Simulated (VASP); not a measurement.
# YAlNi: structure and properties in VASP, part 5 of 7

Aim: relax YAlNi with SCAN, compute its properties on that cell and hold them against experiment. The start is a computed cell from the Materials Project.

VASP 6.6.1; SCAN, spin-polarised from a ferromagnetic start; plane waves and PAW (Y_sv, Al, Ni).

So far. Step 4 (Band structure (SCAN)): There is no gap at this level. Step 4 (Band structure (SCAN)): Of the bands kept, 6 cross the Fermi level on this path.

### 5. Density of states (SCAN)

A density of states needs more k-points than a total energy; ISMEAR = -5 takes tetrahedra, and LORBIT projects the states on the PAW spheres. The mesh is finer than in the run before.

Contents of INCAR:

```
SYSTEM = YAlNi
PREC = Accurate
ENCUT = 400
EDIFF = 1E-06
NELM = 100
ISMEAR = -5
SIGMA = 0.2
LREAL = .FALSE.
ALGO = Normal
METAGGA = SCAN
LASPH = .TRUE.
NBANDS = 64
ISPIN = 2
MAGMOM = 0 0 0 0 0 0 1 1 1
LMAXMIX = 4
LORBIT = 11
LWAVE = .FALSE.
LCHARG = .FALSE.
KPAR = 8
NEDOS = 2001
```

Contents of POSCAR:

```
YAlNi
1.0
    6.9514877421      0.0000000000      0.0000000000
   -3.4757438711      6.0201649788      0.0000000000
    0.0000000000      0.0000000000      3.8350348198
Y Al Ni
3 3 3
Direct
    0.0000000000      0.5827912795      0.0000000000
    0.5827912795      0.0000000000      0.0000000000
    0.4172087205      0.4172087205      0.0000000000
    0.2339160133      0.0000000000      0.5000000000
    0.7660839867      0.7660839867      0.5000000000
    0.0000000000      0.2339160133      0.5000000000
    0.6666666700      0.3333333300      0.5000000000
    0.0000000000      0.0000000000      0.0000000000
    0.3333333300      0.6666666700      0.5000000000
```

Contents of KPOINTS:

```
Automatic mesh
0
Gamma
6 6 9
0 0 0
```

The projector-augmented-wave data sets are Y_sv, Al and Ni (PBE family, release 64).

Command:

```
mpirun -np 8 vasp_std
```

The program printed:

```text
[... set-up lines as in an earlier step ...]
 entering main loop
       N       E                     dE             d eps       ncg     rms          rms(c)
DAV:   1     0.357596954121E+03    0.35760E+03   -0.24896E+04  8960   0.984E+02
DAV:   2    -0.125588951035E+03   -0.48319E+03   -0.45096E+03  9200   0.289E+02
DAV:   3    -0.173942319157E+03   -0.48353E+02   -0.45259E+02 11928   0.860E+01
DAV:   4    -0.180100787514E+03   -0.61585E+01   -0.58668E+01 15608   0.215E+01
DAV:   5    -0.180251249849E+03   -0.15046E+00   -0.15026E+00 11424   0.367E+00    0.723E+01
DAV:   6    -0.185181003149E+03   -0.49298E+01   -0.12149E+02 12144   0.109E+02    0.498E+01
DAV:   7    -0.161135958099E+03    0.24045E+02   -0.69133E+01 11912   0.706E+01    0.329E+01
DAV:   8    -0.164788076273E+03   -0.36521E+01   -0.11458E+01 13336   0.383E+01    0.334E+01
DAV:   9    -0.161583995708E+03    0.32041E+01   -0.13876E+01 12104   0.369E+01    0.169E+01
DAV:  10    -0.161352863810E+03    0.23113E+00   -0.74062E+00 11568   0.201E+01    0.102E+01
DAV:  11    -0.161141151608E+03    0.21171E+00   -0.64062E-01 11200   0.591E+00    0.808E+00
DAV:  12    -0.160969793703E+03    0.17136E+00   -0.13333E-01 12488   0.321E+00    0.484E+00
DAV:  13    -0.160878971086E+03    0.90823E-01   -0.85583E-02 12784   0.249E+00    0.230E+00
DAV:  14    -0.160857292929E+03    0.21678E-01   -0.53281E-02 13224   0.187E+00    0.618E-01
DAV:  15    -0.160861161598E+03   -0.38687E-02   -0.15417E-02  9952   0.587E-01    0.648E-01
DAV:  16    -0.160860701288E+03    0.46031E-03   -0.32465E-03 12616   0.466E-01    0.364E-01
DAV:  17    -0.160860829862E+03   -0.12857E-03   -0.15113E-03 10888   0.239E-01    0.109E-01
DAV:  18    -0.160860934937E+03   -0.10507E-03   -0.45353E-04 11024   0.129E-01    0.104E-01
DAV:  19    -0.160861020471E+03   -0.85534E-04   -0.13053E-04 11616   0.724E-02    0.610E-02
DAV:  20    -0.160861041412E+03   -0.20940E-04   -0.41376E-05 12096   0.394E-02    0.373E-02
DAV:  21    -0.160860991473E+03    0.49938E-04   -0.20378E-05 12160   0.373E-02    0.151E-02
DAV:  22    -0.160861002646E+03   -0.11172E-04   -0.60657E-06 10272   0.187E-02    0.120E-02
DAV:  23    -0.160860988195E+03    0.14451E-04   -0.21212E-06  7384   0.123E-02    0.679E-03
DAV:  24    -0.160860990709E+03   -0.25146E-05   -0.60673E-07  6048   0.469E-03    0.286E-03
DAV:  25    -0.160860987667E+03    0.30427E-05   -0.33600E-07  5680   0.519E-03    0.214E-03
DAV:  26    -0.160860988192E+03   -0.52525E-06   -0.85420E-08  5496   0.189E-03
   1 F= -.16086099E+03 E0= -.16086099E+03  d E =0.000000E+00  mag=    -0.0004
 -----------------------------------------------------------------------------
|                                                                             |
|           W    W    AA    RRRRR   N    N  II  N    N   GGGG   !!!           |
|           W    W   A  A   R    R  NN   N  II  NN   N  G    G  !!!           |
|           W    W  A    A  R    R  N N  N  II  N N  N  G       !!!           |
|           W WW W  AAAAAA  RRRRR   N  N N  II  N  N N  G  GGG   !            |
|           WW  WW  A    A  R   R   N   NN  II  N   NN  G    G                |
|           W    W  A    A  R    R  N    N  II  N    N   GGGG   !!!           |
|                                                                             |
|     Tetrahedron method does not include variations of the Fermi             |
|     occupations, so forces and stress will be inaccurate. We suggest        |
|     using a different smearing scheme ISMEAR = 1 or 2 for metals in         |
|     relaxations.                                                            |
|                                                                             |
 -----------------------------------------------------------------------------
```

It took 6.1 min on 8 MPI ranks of AMD EPYC 9R45, shared host; peak memory 4.5 GiB; 45 min of CPU time.

Parts of OUTCAR (step 5):

```text
   k-points           NKPTS =     35   k-points in BZ     NKDIM =     35   number of bands    NBANDS=     64

   NELECT =      72.0000    total number of electrons

 E-fermi :   6.0706

 spin component 1
 k-point     1 :       0.0000    0.0000    0.0000
  band No.  band energies     occupation
    ...
     30       4.3178      1.00000
     31       4.6374      1.00000
     32       4.6375      1.00000
     33       4.7092      1.00000
     34       4.7092      1.00000
     35       7.0170     -0.16468
     36       7.0208      0.00000
     37       7.2821      0.00000
     38       7.2821      0.00000
     39       7.3111      0.00000
    ...

 k-point     2 :       0.1667    0.0000    0.0000
  band No.  band energies     occupation
    ...
     30       4.3601      1.00000
     31       4.4676      1.00000
     32       4.5028      1.00000
     33       4.9703      1.00000
     34       5.0490      1.00000
     35       6.7882     -0.24911
     36       6.8206      0.00000
     37       7.0591      0.00000
     38       7.1553      0.00000
     39       7.3560      0.00000
    ...

  Total       -0.1822159     -0.1822159      0.0935246      0.0000000      0.0000000     -0.0000000
  in kB       -1.8190362     -1.8190362      0.9336433      0.0000000      0.0000000     -0.0000000
  external PRESSURE =      -0.9014764 kB  Pullay stress =       0.0000000 kB

 POSITION                                       TOTAL-FORCE (eV/Angst)
 -----------------------------------------------------------------------------------
     -2.02563      3.50850      0.00000        -0.005213      0.009029     -0.000000
      4.05127      0.00000      0.00000         0.010426     -0.000000     -0.000000
      1.45011      2.51167      0.00000        -0.005213     -0.009029     -0.000000
      1.62606      0.00000      1.91752         0.001992     -0.000000      0.000000
      2.66271      4.61195      1.91752        -0.000996     -0.001725      0.000000
     -0.81303      1.40821      1.91752        -0.000996      0.001725      0.000000
      3.47574      2.00672      1.91752         0.000000     -0.000000     -0.000000
      0.00000      0.00000      0.00000         0.000000     -0.000000     -0.000000
     -0.00000      4.01344      1.91752         0.000000     -0.000000     -0.000000
 -----------------------------------------------------------------------------------
    total drift:                               -0.000100     -0.000173      0.000006

  FREE ENERGIE OF THE ION-ELECTRON SYSTEM (eV)
  ---------------------------------------------------
  free  energy   TOTEN  =      -160.8609881919 eV

  energy  without entropy=     -160.8609881919  energy(sigma->0) =     -160.86098819

 magnetization (x)
# of ion       s       p       d       f       tot
--------------------------------------------------
    1       -0.000  -0.000  -0.000  -0.000  -0.000
    2       -0.000  -0.000  -0.000  -0.000  -0.000
    3       -0.000  -0.000  -0.000  -0.000  -0.000
    4       -0.000  -0.000   0.000   0.000  -0.000
    5       -0.000  -0.000   0.000   0.000  -0.000
    6       -0.000  -0.000   0.000   0.000  -0.000
    7        0.000  -0.000   0.000   0.000   0.000
    8       -0.000   0.000  -0.000   0.000  -0.000
    9        0.000  -0.000   0.000   0.000   0.000
--------------------------------------------------
tot         -0.000  -0.000  -0.000  -0.000  -0.000

[... 6 parts as in an earlier step ...]

[... 15 further parts left out ...]
```

With tetrahedra the forces and stress of a metal are not exact derivatives of the energy.

This step gave:

| Property | Result |
| --- | --- |
| electronic steps | 26 |
| irreducible k points | 35 |
| free energy (TOTEN) | -160.8610 eV |
| Fermi energy | 6.071 eV |
| pressure | -0.09015 GPa |
| DOS at the Fermi level | 6.519 states/eV/cell |

The density of states has structure finer than the step of the table below, so its rows give means over 0.5 eV, whole bins alone (the curve runs from -12.0 to 1.44 eV). Peaks (eV: height): total -4.95: 5.36, -2.79: 14.2, -1.98: 35.0, -1.80: 36.6; Ni d -1.80: 31.4; Y d -2.16: 1.56, -0.45: 1.18, 0.27: 1.45, 1.08: 1.73; Y p -2.16: 0.621, -1.80: 0.619, -0.09: 0.673, 0.27: 0.643; Ni p -1.53: 0.397, -0.45: 0.616, 0.27: 0.778, 1.08: 0.405.

States under -12.0 eV and over 1.4 eV are left out; both spin channels agree and are summed. The density of states by energy, zero at the Fermi level; means over each step; 7 of 9 lines; values in states/eV/cell:

| energy (eV) | total | Ni d | Y d | Y p | Ni p | Al p | Ni s |
| --- | --- | --- | --- | --- | --- | --- | --- |
| -9.0 | 1.5e-4 | 0 | 0 | 0 | 0 | 0 | 2.8e-5 |
| -8.5 | 0.468 | 0.00507 | 0.00177 | 0.00857 | 0.00273 | 0.00514 | 0.0724 |
| -8.0 | 1.35 | 0.0187 | 0.00871 | 0.0443 | 0.0183 | 0.0217 | 0.195 |
| -7.5 | 0.850 | 0.00970 | 0.0115 | 0.0318 | 0.0268 | 0.0153 | 0.0960 |
| -7.0 | 0.952 | 0.0105 | 0.0240 | 0.0372 | 0.0548 | 0.0167 | 0.0595 |
| -6.5 | 1.01 | 0.0126 | 0.0204 | 0.0395 | 0.0436 | 0.0186 | 0.0936 |
| -6.0 | 1.28 | 0.0337 | 0.0240 | 0.0719 | 0.0346 | 0.0273 | 0.156 |
| -5.5 | 2.31 | 0.115 | 0.0807 | 0.160 | 0.0758 | 0.0436 | 0.216 |
| -5.0 | 3.83 | 0.381 | 0.271 | 0.210 | 0.119 | 0.0555 | 0.237 |
| -4.5 | 1.28 | 0.0804 | 0.0645 | 0.0699 | 0.0318 | 0.0793 | 0.220 |
| -4.0 | 2.22 | 0.224 | 0.143 | 0.126 | 0.0634 | 0.131 | 0.337 |
| -3.5 | 4.53 | 0.814 | 0.444 | 0.271 | 0.0883 | 0.230 | 0.664 |
| -3.0 | 7.19 | 3.07 | 0.578 | 0.255 | 0.159 | 0.336 | 0.236 |
| -2.5 | 11.6 | 7.14 | 0.850 | 0.366 | 0.143 | 0.302 | 0.222 |
| -2.0 | 30.2 | 24.3 | 1.16 | 0.564 | 0.204 | 0.238 | 0.248 |
| -1.5 | 12.6 | 9.48 | 0.458 | 0.278 | 0.263 | 0.145 | 0.211 |
| -1.0 | 4.90 | 2.24 | 0.424 | 0.241 | 0.333 | 0.188 | 0.104 |
| -0.5 | 6.13 | 1.80 | 0.933 | 0.382 | 0.546 | 0.336 | 0.0565 |
| 0.0 | 6.52 | 1.37 | 1.23 | 0.551 | 0.674 | 0.359 | 0.0503 |
| 0.5 | 4.79 | 0.810 | 1.08 | 0.502 | 0.540 | 0.235 | 0.0173 |
| 1.0 | 3.58 | 0.653 | 1.18 | 0.265 | 0.319 | 0.0887 | 0.00959 |

The finer mesh and the other smearing move the Fermi level by -0.04 eV from the 4×4×6 run, a small shift, which tests the Fermi level alone. Of the states within 0.3 eV of the Fermi level, the largest shares in the PAW spheres are Ni d 21 %, Y d 19 % and Ni p 10 %. The rest lies in smaller channels or between the spheres.

### 6. Volume scan with SCAN, volume scale 0.94

An equation of state needs energies on both sides of the minimum, all on one mesh and cutoff.

INCAR, as its differences from that of step 5:

```diff
@@ -5,3 +5,3 @@
 NELM = 100
-ISMEAR = -5
+ISMEAR = 1
 SIGMA = 0.2
@@ -11,3 +11,3 @@
 LASPH = .TRUE.
-NBANDS = 64
+NBANDS = 51
 ISPIN = 2
@@ -19,2 +19,2 @@
 KPAR = 8
-NEDOS = 2001
+ISIF = 2
```

POSCAR, as its differences from that of step 5:

```diff
@@ -2,5 +2,5 @@
 1.0
-    6.9514877421      0.0000000000      0.0000000000
-   -3.4757438711      6.0201649788      0.0000000000
-    0.0000000000      0.0000000000      3.8350348198
+    6.8095808271      0.0000000000      0.0000000000
+   -3.4047904136      5.8972699854      0.0000000000
+    0.0000000000      0.0000000000      3.7567468359
 Y Al Ni
```

Contents of KPOINTS:

```
Automatic mesh
0
Gamma
4 4 6
0 0 0
```

Command:

```
mpirun -np 8 vasp_std
```

The program printed:

```text
[... set-up lines as in an earlier step ...]
 entering main loop
       N       E                     dE             d eps       ncg     rms          rms(c)
DAV:   1     0.389037748527E+03    0.38904E+03   -0.26607E+04  3264   0.125E+03
DAV:   2    -0.125079353689E+03   -0.51412E+03   -0.49278E+03  3309   0.355E+02
DAV:   3    -0.173318543252E+03   -0.48239E+02   -0.45774E+02  4544   0.105E+02
DAV:   4    -0.180045623166E+03   -0.67271E+01   -0.65814E+01  5784   0.276E+01
DAV:   5    -0.180212693882E+03   -0.16707E+00   -0.16692E+00  4408   0.485E+00    0.784E+01
DAV:   6    -0.183891899680E+03   -0.36792E+01   -0.17181E+02  4148   0.137E+02    0.503E+01
DAV:   7    -0.161288952999E+03    0.22603E+02   -0.10106E+02  4461   0.944E+01    0.358E+01
DAV:   8    -0.161902726336E+03   -0.61377E+00   -0.13372E+01  4890   0.348E+01    0.219E+01
DAV:   9    -0.160937816881E+03    0.96491E+00   -0.57495E+00  4709   0.345E+01    0.146E+01
DAV:  10    -0.160627020996E+03    0.31080E+00   -0.14495E+00  4754   0.117E+01    0.831E+00
DAV:  11    -0.160824893758E+03   -0.19787E+00   -0.54823E-01  4618   0.679E+00    0.632E+00
DAV:  12    -0.160663315509E+03    0.16158E+00   -0.88137E-01  4304   0.950E+00    0.188E+00
DAV:  13    -0.160654913370E+03    0.84021E-02   -0.77342E-02  4185   0.194E+00    0.120E+00
DAV:  14    -0.160654572854E+03    0.34052E-03   -0.63042E-03  3965   0.450E-01    0.643E-01
DAV:  15    -0.160652851560E+03    0.17213E-02   -0.41137E-03  4617   0.599E-01    0.240E-01
DAV:  16    -0.160652750534E+03    0.10103E-03   -0.11314E-03  4490   0.207E-01    0.823E-02
DAV:  17    -0.160652736764E+03    0.13771E-04   -0.16804E-04  4185   0.836E-02    0.306E-02
DAV:  18    -0.160652815309E+03   -0.78545E-04   -0.58822E-05  3543   0.431E-02    0.223E-02
DAV:  19    -0.160652906148E+03   -0.90839E-04   -0.27238E-05  3507   0.304E-02    0.103E-02
DAV:  20    -0.160652906014E+03    0.13320E-06   -0.74410E-06  3434   0.181E-02
   1 F= -.16065291E+03 E0= -.16064534E+03  d E =-.227011E-01  mag=     0.0031
```

The job ended after 2.1 min (8 MPI ranks; peak memory 3.1 GiB).

Parts of OUTCAR (step 6):

```text
   ENCUT  =  400.0 eV  29.40 Ry    5.42 a.u.  11.10 11.10  6.13*2*pi/ulx,y,z

   NELECT =      72.0000    total number of electrons

 E-fermi :   6.6406

 spin component 1
 k-point     1 :       0.0000    0.0000    0.0000
  band No.  band energies     occupation
    ...
     30       4.7035      1.00000
     31       5.0543      1.00000
     32       5.0544      1.00000
     33       5.1399      1.00000
     34       5.1401      1.00000
     35       7.5332     -0.00000
     36       7.6065     -0.00000
     37       7.8262     -0.00000
     38       7.8262     -0.00000
     39       7.8687     -0.00000
    ...

 k-point     2 :       0.2500    0.0000    0.0000
  band No.  band energies     occupation
    ...
     30       4.7463      1.00000
     31       4.8151      1.00000
     32       4.9313      1.00000
     33       5.6525      1.00000
     34       5.8861      1.00000
     35       6.9653     -0.02198
     36       7.2295     -0.00013
     37       7.5625     -0.00000
     38       7.6416     -0.00000
     39       7.9372     -0.00000
    ...

  Total        6.8529992      6.8529992      7.1227632     -0.0000000     -0.0000000     -0.0000000
  in kB       72.7793118     72.7793118     75.6442239     -0.0000000     -0.0000000     -0.0000000
  external PRESSURE =      73.7342825 kB  Pullay stress =       0.0000000 kB

 POSITION                                       TOTAL-FORCE (eV/Angst)
 -----------------------------------------------------------------------------------
     -1.98428      3.43688      0.00000         0.027410     -0.047476     -0.000000
      3.96856      0.00000      0.00000        -0.054821      0.000000     -0.000000
      1.42051      2.46039      0.00000         0.027410      0.047476     -0.000000
      1.59287      0.00000      1.87837         0.104326      0.000000     -0.000000
      2.60836      4.51780      1.87837        -0.052163     -0.090349      0.000000
     -0.79643      1.37947      1.87837        -0.052163      0.090349     -0.000000
      3.40479      1.96576      1.87837         0.000000     -0.000000     -0.000000
      0.00000      0.00000      0.00000         0.000000     -0.000000     -0.000000
     -0.00000      3.93151      1.87837         0.000000     -0.000000     -0.000000
 -----------------------------------------------------------------------------------
    total drift:                                0.000028      0.000048      0.000005

  FREE ENERGIE OF THE ION-ELECTRON SYSTEM (eV)
  ---------------------------------------------------
  free  energy   TOTEN  =      -160.6529060144 eV

  energy  without entropy=     -160.6302048910  energy(sigma->0) =     -160.64533897

[... 5 parts as in an earlier step ...]

[... 17 further parts left out ...]
```

The scan keeps the cell's shape and the fractional positions fixed.

This step gave:

```yaml
electronic_steps: 20
bands: 51
irreducible_k_points: 16
free_energy_toten: -160.6529 eV
energy_at_zero_smearing: -160.6453 eV
fermi_energy: 6.641 eV
pressure: 7.373 GPa
```

Force by atom:

| atom | x (eV/Å) | y (eV/Å) | z (eV/Å) | size |
| --- | --- | --- | --- | --- |
| Y1 | 0.027 | -0.047 | 0.000 | 0.055 |
| Y2 | -0.055 | 0.000 | 0.000 | 0.055 |
| Y3 | 0.027 | 0.047 | 0.000 | 0.055 |
| Al4 | 0.104 | 0.000 | 0.000 | 0.104 |
| Al5 | -0.052 | -0.090 | 0.000 | 0.104 |
| Al6 | -0.052 | 0.090 | 0.000 | 0.104 |
| Ni7 | 0.000 | 0.000 | 0.000 | 0.000 |
| Ni8 | 0.000 | 0.000 | 0.000 | 0.000 |
| Ni9 | 0.000 | 0.000 | 0.000 | 0.000 |

The pressure here is 7.37 GPa.

(Part 5 of 7 ends here.)

[Lines on the potential files, build, host, timing and source positions are cut from VASP's logs without a mark.]

[Logs are printed without paths, hosts, clocks, repeated set-up lines and the standing remarks that a program may print on its own settings, such as how far it seeks lower states.]

[Hosts, paths, dates, database ids (printed as entryN), source tags and the programs' standing remarks are cut or masked in the printed files.]

[A measured line is paired with the nearest computed mode of its activity, which favours agreement.]

[In band tables of VASP the shares of atoms and orbitals are scaled to a sum of 1 inside the atoms' spheres.]
